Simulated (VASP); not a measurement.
VASP, PAW. Band gap of RbCl (rock salt) (no spin-orbit coupling).

| level | band gap (eV) |
|---|---|
| PBEsol (own cell) | 4.89 |
| Hartree-Fock (PBE cell) | 12.88 |

**Question.** Estimate the band gap from HSEsol (PBE cell), LDA (own cell), PBE-D4 (own cell) and from experiment.

**Answer.** 
```yaml
HSEsol (PBE cell): 6.02 eV
LDA (own cell): 4.85 eV
PBE-D4 (own cell): 4.93 eV
measured: "8.50 eV (as given by Aguado et al., (1998), arXiv:cond-mat/9809176)"
```

Only levels that ran to the end are used. Left out are those held back, those with too coarse a band path, GW runs whose mesh misses a band edge, hybrids' fits of cells that aren't cubic and levels without matching references; a question may draw on a part of the rest.

The compound is RbCl in the rock salt structure.
